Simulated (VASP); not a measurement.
# Zr4C3N2 in VASP: relaxation of the atoms with PBE+D4

Aim: the relaxation of the atoms of Zr4C3N2 with PBE+D4.

Program: VASP 6.6.1. These are calculated values, not measurements. Logs are shortened: lines on timing, memory, paths and dates and some standing lists are left out, and cuts for length are marked.

## Step 1: The cell of the first run

The cell holds a slab with vacuum, 9 atoms: a = 3.290 Å, b = 3.290 Å, c = 25.745 Å, α = 90.00°, β = 90.00°, γ = 120.00°.

## Step 2: Relaxation of the atoms, PBE+D4 (the (0 0 1) slab of Zr2CN, cut from the database cell, not relaxed)

The input, INCAR:

```
SYSTEM = Zr4C3N2
PREC = Accurate
ENCUT = 520
EDIFF = 1E-7
ISMEAR = 0
SIGMA = 0.05
LREAL = .False.
LASPH = .True.
NELM = 60
ALGO = Fast
ISIF = 2
LWAVE = .False.
LCHARG = .False.
LDIPOL = .True.
IDIPOL = 3
DIPOL = 0.5 0.5 0.500
GGA = PE
IVDW = 13
IBRION = 2
NSW = 60
EDIFFG = -0.02
```

The input, KPOINTS:

```
Automatic mesh
0
Gamma
  9 9 1
  0 0 0
```

The input, POSCAR:

```
Zr4C3N2
1.0
    3.2899655959      0.0000000000      0.0000000000
   -1.6449827980      2.8491937837      0.0000000000
    0.0000000000      0.0000000000     25.7452365812
C Zr N
3 4 2
Selective dynamics
Direct
    0.6666666667      0.3333333333      0.2913160256  F F F
    0.3333333333      0.6666666667      0.5000000000  T T T
    0.0000000000      0.0000000000      0.7086839744  T T T
    0.3333333333      0.6666666667      0.3429030756  F F F
    0.6666666667      0.3333333333      0.4484129501  F F F
    0.0000000000      0.0000000000      0.5515870499  T T T
    0.3333333333      0.6666666667      0.6570969244  T T T
    0.0000000000      0.0000000000      0.3956580128  F F F
    0.6666666667      0.3333333333      0.6043419872  T T T
```

Potentials or basis: VASP PAW PBE potentials, release 64 (C, Zr_sv, N).

Run with:

```console
$ cat potpaw_PBE.64/C/POTCAR potpaw_PBE.64/Zr_sv/POTCAR potpaw_PBE.64/N/POTCAR > POTCAR
$ mpirun -np 1 vasp_std > vasp.out
```

OUTCAR:

```text
SYSTEM = Zr4C3N2
   PREC = Accurate
   ENCUT = 520
   EDIFF = 1E-7
   ISMEAR = 0
   LREAL = .False.
   LASPH = .True.
   NELM = 60
   ISIF = 2
   GGA = PE
   IVDW = 13
   IBRION = 2
   NSW = 60
   EDIFFG = -0.02

 ion  position               nearest neighbor table
   1  0.667  0.333  0.291-   4 2.32   4 2.32   4 2.32
   2  0.333  0.667  0.500-   5 2.32   6 2.32   5 2.32   6 2.32   6 2.32   5 2.32
   3  0.000  0.000  0.709-   7 2.32   7 2.32   7 2.32
   4  0.333  0.667  0.343-   1 2.32   1 2.32   1 2.32   8 2.34   8 2.34   8 2.34   5 3.31   5 3.31
                             5 3.31
   5  0.667  0.333  0.448-   2 2.32   2 2.32   2 2.32   8 2.34   8 2.34   8 2.34   6 3.27   6 3.27
                             6 3.27   4 3.31   4 3.31   4 3.31
   6  0.000  0.000  0.552-   2 2.32   2 2.32   2 2.32   9 2.34   9 2.34   9 2.34   5 3.27   5 3.27
                             5 3.27   7 3.31   7 3.31   7 3.31
   7  0.333  0.667  0.657-   3 2.32   3 2.32   3 2.32   9 2.34   9 2.34   9 2.34   6 3.31   6 3.31
                             6 3.31
   8  0.000  0.000  0.396-   4 2.34   4 2.34   4 2.34   5 2.34   5 2.34   5 2.34
   9  0.667  0.333  0.604-   7 2.34   7 2.34   7 2.34   6 2.34   6 2.34   6 2.34

  LATTYP: Found a hexagonal cell.
 ALAT       =     3.2899655959
 C/A-ratio  =     7.8253817041

  Lattice vectors:

 A1 = (   3.2899655959,   0.0000000000,   0.0000000000)
 A2 = (  -1.6449827980,   2.8491937837,   0.0000000000)
 A3 = (   0.0000000000,   0.0000000000,  25.7452365812)

Analysis of symmetry for initial positions (statically):
=====================================================================
 Subroutine PRICEL returns:
 Original cell was already a primitive cell.

 Routine SETGRP: Setting up the symmetry group for a
 hexagonal supercell.

 Subroutine GETGRP returns: Found 12 space group operations
 (whereof  6 operations were pure point group operations)
 out of a pool of 24 trial point group operations.

The static configuration has the point symmetry C_3v.
 The point group associated with its full space group is D_3d.

Analysis of symmetry for dynamics (positions and initial velocities):
=====================================================================
 Subroutine PRICEL returns:
 Original cell was already a primitive cell.

 Routine SETGRP: Setting up the symmetry group for a
 hexagonal supercell.

 Subroutine GETGRP returns: Found 12 space group operations
 (whereof  6 operations were pure point group operations)
 out of a pool of 24 trial point group operations.

The dynamic configuration has the point symmetry C_3v.
 The point group associated with its full space group is D_3d.

Analysis of constrained symmetry for selective dynamics:
=====================================================================
 Subroutine PRICEL returns:
 Original cell was already a primitive cell.

 Routine SETGRP: Setting up the symmetry group for a
 hexagonal supercell.

 Subroutine GETGRP returns: Found  6 space group operations
 (whereof  6 operations were pure point group operations)
 out of a pool of 24 trial point group operations.

The constrained configuration has the point symmetry C_3v.

 Subroutine INISYM returns: Found  6 space group operations
 (whereof  6 operations are pure point group operations),
 and found     1 'primitive' translations

----------------------------------------------------------------------------------------

                                     Primitive cell

  volume of cell :     241.3294

  direct lattice vectors                    reciprocal lattice vectors
     3.289965596  0.000000000  0.000000000     0.303954546  0.175488239  0.000000000
    -1.644982798  2.849193784  0.000000000     0.000000000  0.350976478  0.000000000
     0.000000000  0.000000000 25.745236581     0.000000000  0.000000000  0.038842137

  length of vectors
     3.289965596  3.289965596 25.745236581     0.350976478  0.350976478  0.038842137

  position of ions in fractional coordinates (direct lattice)
     0.666666667  0.333333333  0.291316026
     0.333333333  0.666666667  0.500000000
     0.000000000  0.000000000  0.708683974
     0.333333333  0.666666667  0.342903076
     0.666666667  0.333333333  0.448412950
     0.000000000  0.000000000  0.551587050
     0.333333333  0.666666667  0.657096924
     0.000000000  0.000000000  0.395658013
[... 61 lines left out ...]
   NGXF,Y,Z  is equivalent  to a cutoff of  24.25, 24.25, 24.80 a.u.
 SYSTEM =  Zr4C3N2
   PREC   = accura    normal or accurate (medium, high low for compatibility)
   ISTART =      0    job   : 0-new  1-cont  2-samecut
   ICHARG =      2    charge: 1-file 2-atom 10-const
   ISPIN  =      1    spin polarized calculation?
   LNONCOLLINEAR =      F non collinear calculations
   LSORBIT =      F    spin-orbit coupling
   LASPH  =      T    aspherical Exc in radial PAW
   ENCUT  =  520.0 eV  38.22 Ry    6.18 a.u.   6.12  6.12 47.87*2*pi/ulx,y,z
   NELM   =     60;   NELMIN=  2; NELMDL= -5     # of ELM steps
   EDIFF  = 0.1E-06   stopping-criterion for ELM
   LREAL  =      F    real-space projection
   EDIFFG = -.2E-01   stopping-criterion for IOM
   NSW    =     60    number of steps for IOM
   IBRION =      2    ionic relax: 0-MD 1-quasi-New 2-CG
   NFREE  =      1    steps in history (QN), initial steepest desc. (CG)
   ISIF   =      2    stress and relaxation
   ISYM   =      2    0-nonsym 1-usesym 2-fastsym
   POTIM  = 0.5000    time-step for ionic-motion
   TEBEG  =    0.0;   TEEND  =   0.0 temperature during run
   PSTRESS=    0.0 pullay stress
   NELECT =      70.0000    total number of electrons
   NUPDOWN=      -1.0000    fix difference up-down
   EMIN   =  10.00;   EMAX   =-10.00  energy-range for DOS
   EFERMI =   0.00;   METHOD = LEGACY
   ISMEAR =     0;   SIGMA  =   0.05  broadening in eV -4-tet -1-fermi 0-gaus
   EFERMI_NEDOS =   21; number of points for ismear=-14 and -15
   IALGO  =     68    algorithm
   IMIX   =      4    mixing-type and parameters
     AMIX     =   0.40;   BMIX     =  1.00
     AMIX_MAG =   1.60;   BMIX_MAG =  1.00
  volume/ion in A,a.u.               =      26.81       180.95
  Fermi-wavevector in a.u.,A,eV,Ry     =   1.083688  2.047873 15.978394  1.174379
  Thomas-Fermi vector in A             =   2.219760
   LORBIT       =      0    0 simple, 1 ext, 2 COOP (PROOUT), +10 PAW based schemes
   GGA     = PE    functional components
   LHFCALC =     F    Hartree Fock is set to
   AEXX    =    0.0000 exact exchange contribution
   IVDW    =    13    specifies the selected vdW correction
   LEPSILON=     F    determine dielectric tensor
   LRPA    =     F    only Hartree local field effects (RPA)
 conjugate gradient relaxation of ions
 non-spin polarized calculation
 RMM-DIIS sequential band-by-band and
 Gauss-broadening in eV      SIGMA  =   0.05
  energy-cutoff  :      520.00
  volume of cell :      241.33
 maximum number of plane-waves:      6552
   NGX = 13   NGY = 13   NGZ = 95

--------------------------------------- Ionic step        1  -------------------------------------------

 number of electron      69.9999995 magnetization

 Free energy of the ion-electron system (eV)
  ---------------------------------------------------
  ext. energy  EPLUGINS =         0.00000000
  ---------------------------------------------------
  free energy    TOTEN  =       -80.59775884 eV

  energy without entropy =      -80.57400316  energy(sigma->0) =      -80.58588100

------------------------ aborting loop because EDIFF is reached ----------------------------------------

  DFT-D4 for vdW energy calculation

  Edisp (eV):   -1.92898
[... 87 lines left out ...]
 number of electron      69.9999996 magnetization

------------------------ aborting loop because EDIFF is reached ----------------------------------------

 vacuum level on the upper side and lower side of the slab       (xc-potential included)        -0.151        -0.087

  DFT-D4 for vdW energy calculation

  Edisp (eV):   -1.93694

  FORCE on cell =-STRESS in cart. coord.  units (eV):
  Direction    XX          YY          ZZ          XY          YZ          ZX
  --------------------------------------------------------------------------------------
  -------------------------------------------------------------------------------------
  Total      -1.70360    -1.70360    -5.34234     0.00000     0.00000     0.00000
  in kB     -11.31016   -11.31016   -35.46757     0.00000     0.00000     0.00000
  external pressure =      -19.36 kB  Pullay stress =        0.00 kB
[... 24 lines left out ...]
  FREE ENERGIE OF THE ION-ELECTRON SYSTEM (eV)
  ---------------------------------------------------
  free  energy   TOTEN  =       -82.9055273059 eV

  energy  without entropy=      -82.8865070318  energy(sigma->0) =      -82.89601717

 dipolmoment           0.000000      0.000000      0.174514 electrons x Angstroem

[... ionic steps 4 to 15 ...]

--------------------------------------- Ionic step       16  -------------------------------------------

 number of electron      69.9999996 magnetization

------------------------ aborting loop because EDIFF is reached ----------------------------------------
[... 89 lines left out ...]
--------------------------------------- Ionic step       18  -------------------------------------------

 number of electron      69.9999996 magnetization

 dipolmoment           0.000000      0.000000     -0.019632 electrons x Angstroem

 Free energy of the ion-electron system (eV)
  ---------------------------------------------------
  ext. energy  EPLUGINS =         0.00000000
  ---------------------------------------------------
  free energy    TOTEN  =       -81.05534875 eV

  energy without entropy =      -81.03923223  energy(sigma->0) =      -81.04729049

 E-fermi :   0.7411     XC(G=0):  -6.1848

 val. band max:        0.7376960574   @ k =   0.3333   0.0000   0.0000
 cond. band min:       0.7413960620   @ k =   0.3333   0.1111   0.0000
 fundamental gap:      0.0037000046
 Fermi energy:         0.7410997548

 k-point     1 :       0.0000    0.0000    0.0000
  band No.  band energies     occupation
      1     -48.1455      2.00000
      2     -48.0207      2.00000
      3     -47.6061      2.00000
      4     -46.8158      2.00000
      5     -26.5848      2.00000
      6     -26.1745      2.00000
[... 529 lines left out ...]
     41       3.7908      0.00000
     42       3.9333      0.00000

------------------------ aborting loop because EDIFF is reached ----------------------------------------

 vacuum level on the upper side and lower side of the slab       (xc-potential included)        -0.195         0.173

  DFT-D4 for vdW energy calculation

  Edisp (eV):   -1.96371

  FORCE on cell =-STRESS in cart. coord.  units (eV):
  Direction    XX          YY          ZZ          XY          YZ          ZX
  --------------------------------------------------------------------------------------
  -------------------------------------------------------------------------------------
  Total       0.70921     0.70921    -2.66245    -0.00000     0.00000     0.00000
  in kB       4.70845     4.70845   -17.67592    -0.00000     0.00000     0.00000
  external pressure =       -2.75 kB  Pullay stress =        0.00 kB
[... 24 lines left out ...]
  FREE ENERGIE OF THE ION-ELECTRON SYSTEM (eV)
  ---------------------------------------------------
  free  energy   TOTEN  =       -83.0190547055 eV

  energy  without entropy=      -83.0029381846  energy(sigma->0) =      -83.01099645

 reached required accuracy - stopping structural energy minimisation

 vacuum level on the upper side and lower side of the slab         7.318         7.695
```

Wall time 54 min (1 thread of Intel Xeon Platinum 8488C (Sapphire Rapids), shared host); peak memory 0.43 GiB.

What came out:

```yaml
Free_energy: -83.0191 eV
Energy_gained_by_relaxing: 54.7 meV/atom
Ionic_steps: 18
Band_gap_on_the_k_mesh: none (metal or under the smearing width)
Dispersion_energy_per_atom: -0.218 eV
```

The path:
| step | energy change (eV) | largest force (eV/Å) | pressure (GPa) |
| --- | --- | --- | --- |
| 1 | 0.0000 | 1.7646 | -3.05 |
| 2 | -0.2639 | 1.7400 | -2.58 |
| 3 | -0.3788 | 1.7553 | -1.94 |
| 4 | -0.3478 | 1.6637 | -0.28 |
| 5 | -0.4172 | 1.7198 | -1.42 |
| 6 | -0.4215 | 1.6820 | -1.17 |
| 7 | -0.4662 | 1.6787 | -0.60 |
| 8 | -0.4722 | 1.6733 | -0.78 |
| 9 | -0.4801 | 1.6747 | -0.91 |
| 10 | -0.4802 | 1.6756 | -0.93 |
| 11 | -0.4829 | 1.6723 | -0.87 |
| 12 | -0.4853 | 1.6660 | -0.76 |
| 13 | -0.4875 | 1.6649 | -0.67 |
| 14 | -0.4896 | 1.6616 | -0.48 |
| 15 | -0.4911 | 1.6619 | -0.38 |
| 16 | -0.4918 | 1.6627 | -0.27 |
| 17 | -0.4922 | 1.6643 | -0.27 |
| 18 | -0.4923 | 1.6653 | -0.28 |

Final structure:
```yaml
crystal:
  lattice:
    - [3.28997, 0.00000, 0.00000]
    - [-1.64498, 2.84919, 0.00000]
    - [0.00000, 0.00000, 25.74524]
  atoms:
    - { symbol: C, position: [0.66667, 0.33333, 0.29132] }
    - { symbol: C, position: [0.33333, 0.66667, 0.49867] }
    - { symbol: C, position: [0.00000, 0.00000, 0.69681] }
    - { symbol: Zr, position: [0.33333, 0.66667, 0.34290] }
    - { symbol: Zr, position: [0.66667, 0.33333, 0.44841] }
    - { symbol: Zr, position: [0.00000, 0.00000, 0.55431] }
    - { symbol: Zr, position: [0.33333, 0.66667, 0.66245] }
    - { symbol: N, position: [0.00000, 0.00000, 0.39566] }
    - { symbol: N, position: [0.66667, 0.33333, 0.59783] }
```

Levels at points of the mesh, in eV from the Fermi level:
| k point | band 32 | band 33 | band 34 | band 35 | band 36 | band 37 | band 38 | band 39 |
| --- | --- | --- | --- | --- | --- | --- | --- | --- |
| (0.00, 0.00, 0.00) | -1.01 | -1.01 | -0.55 | 0.28 | 0.28 | 1.08 | 1.08 | 1.39 |
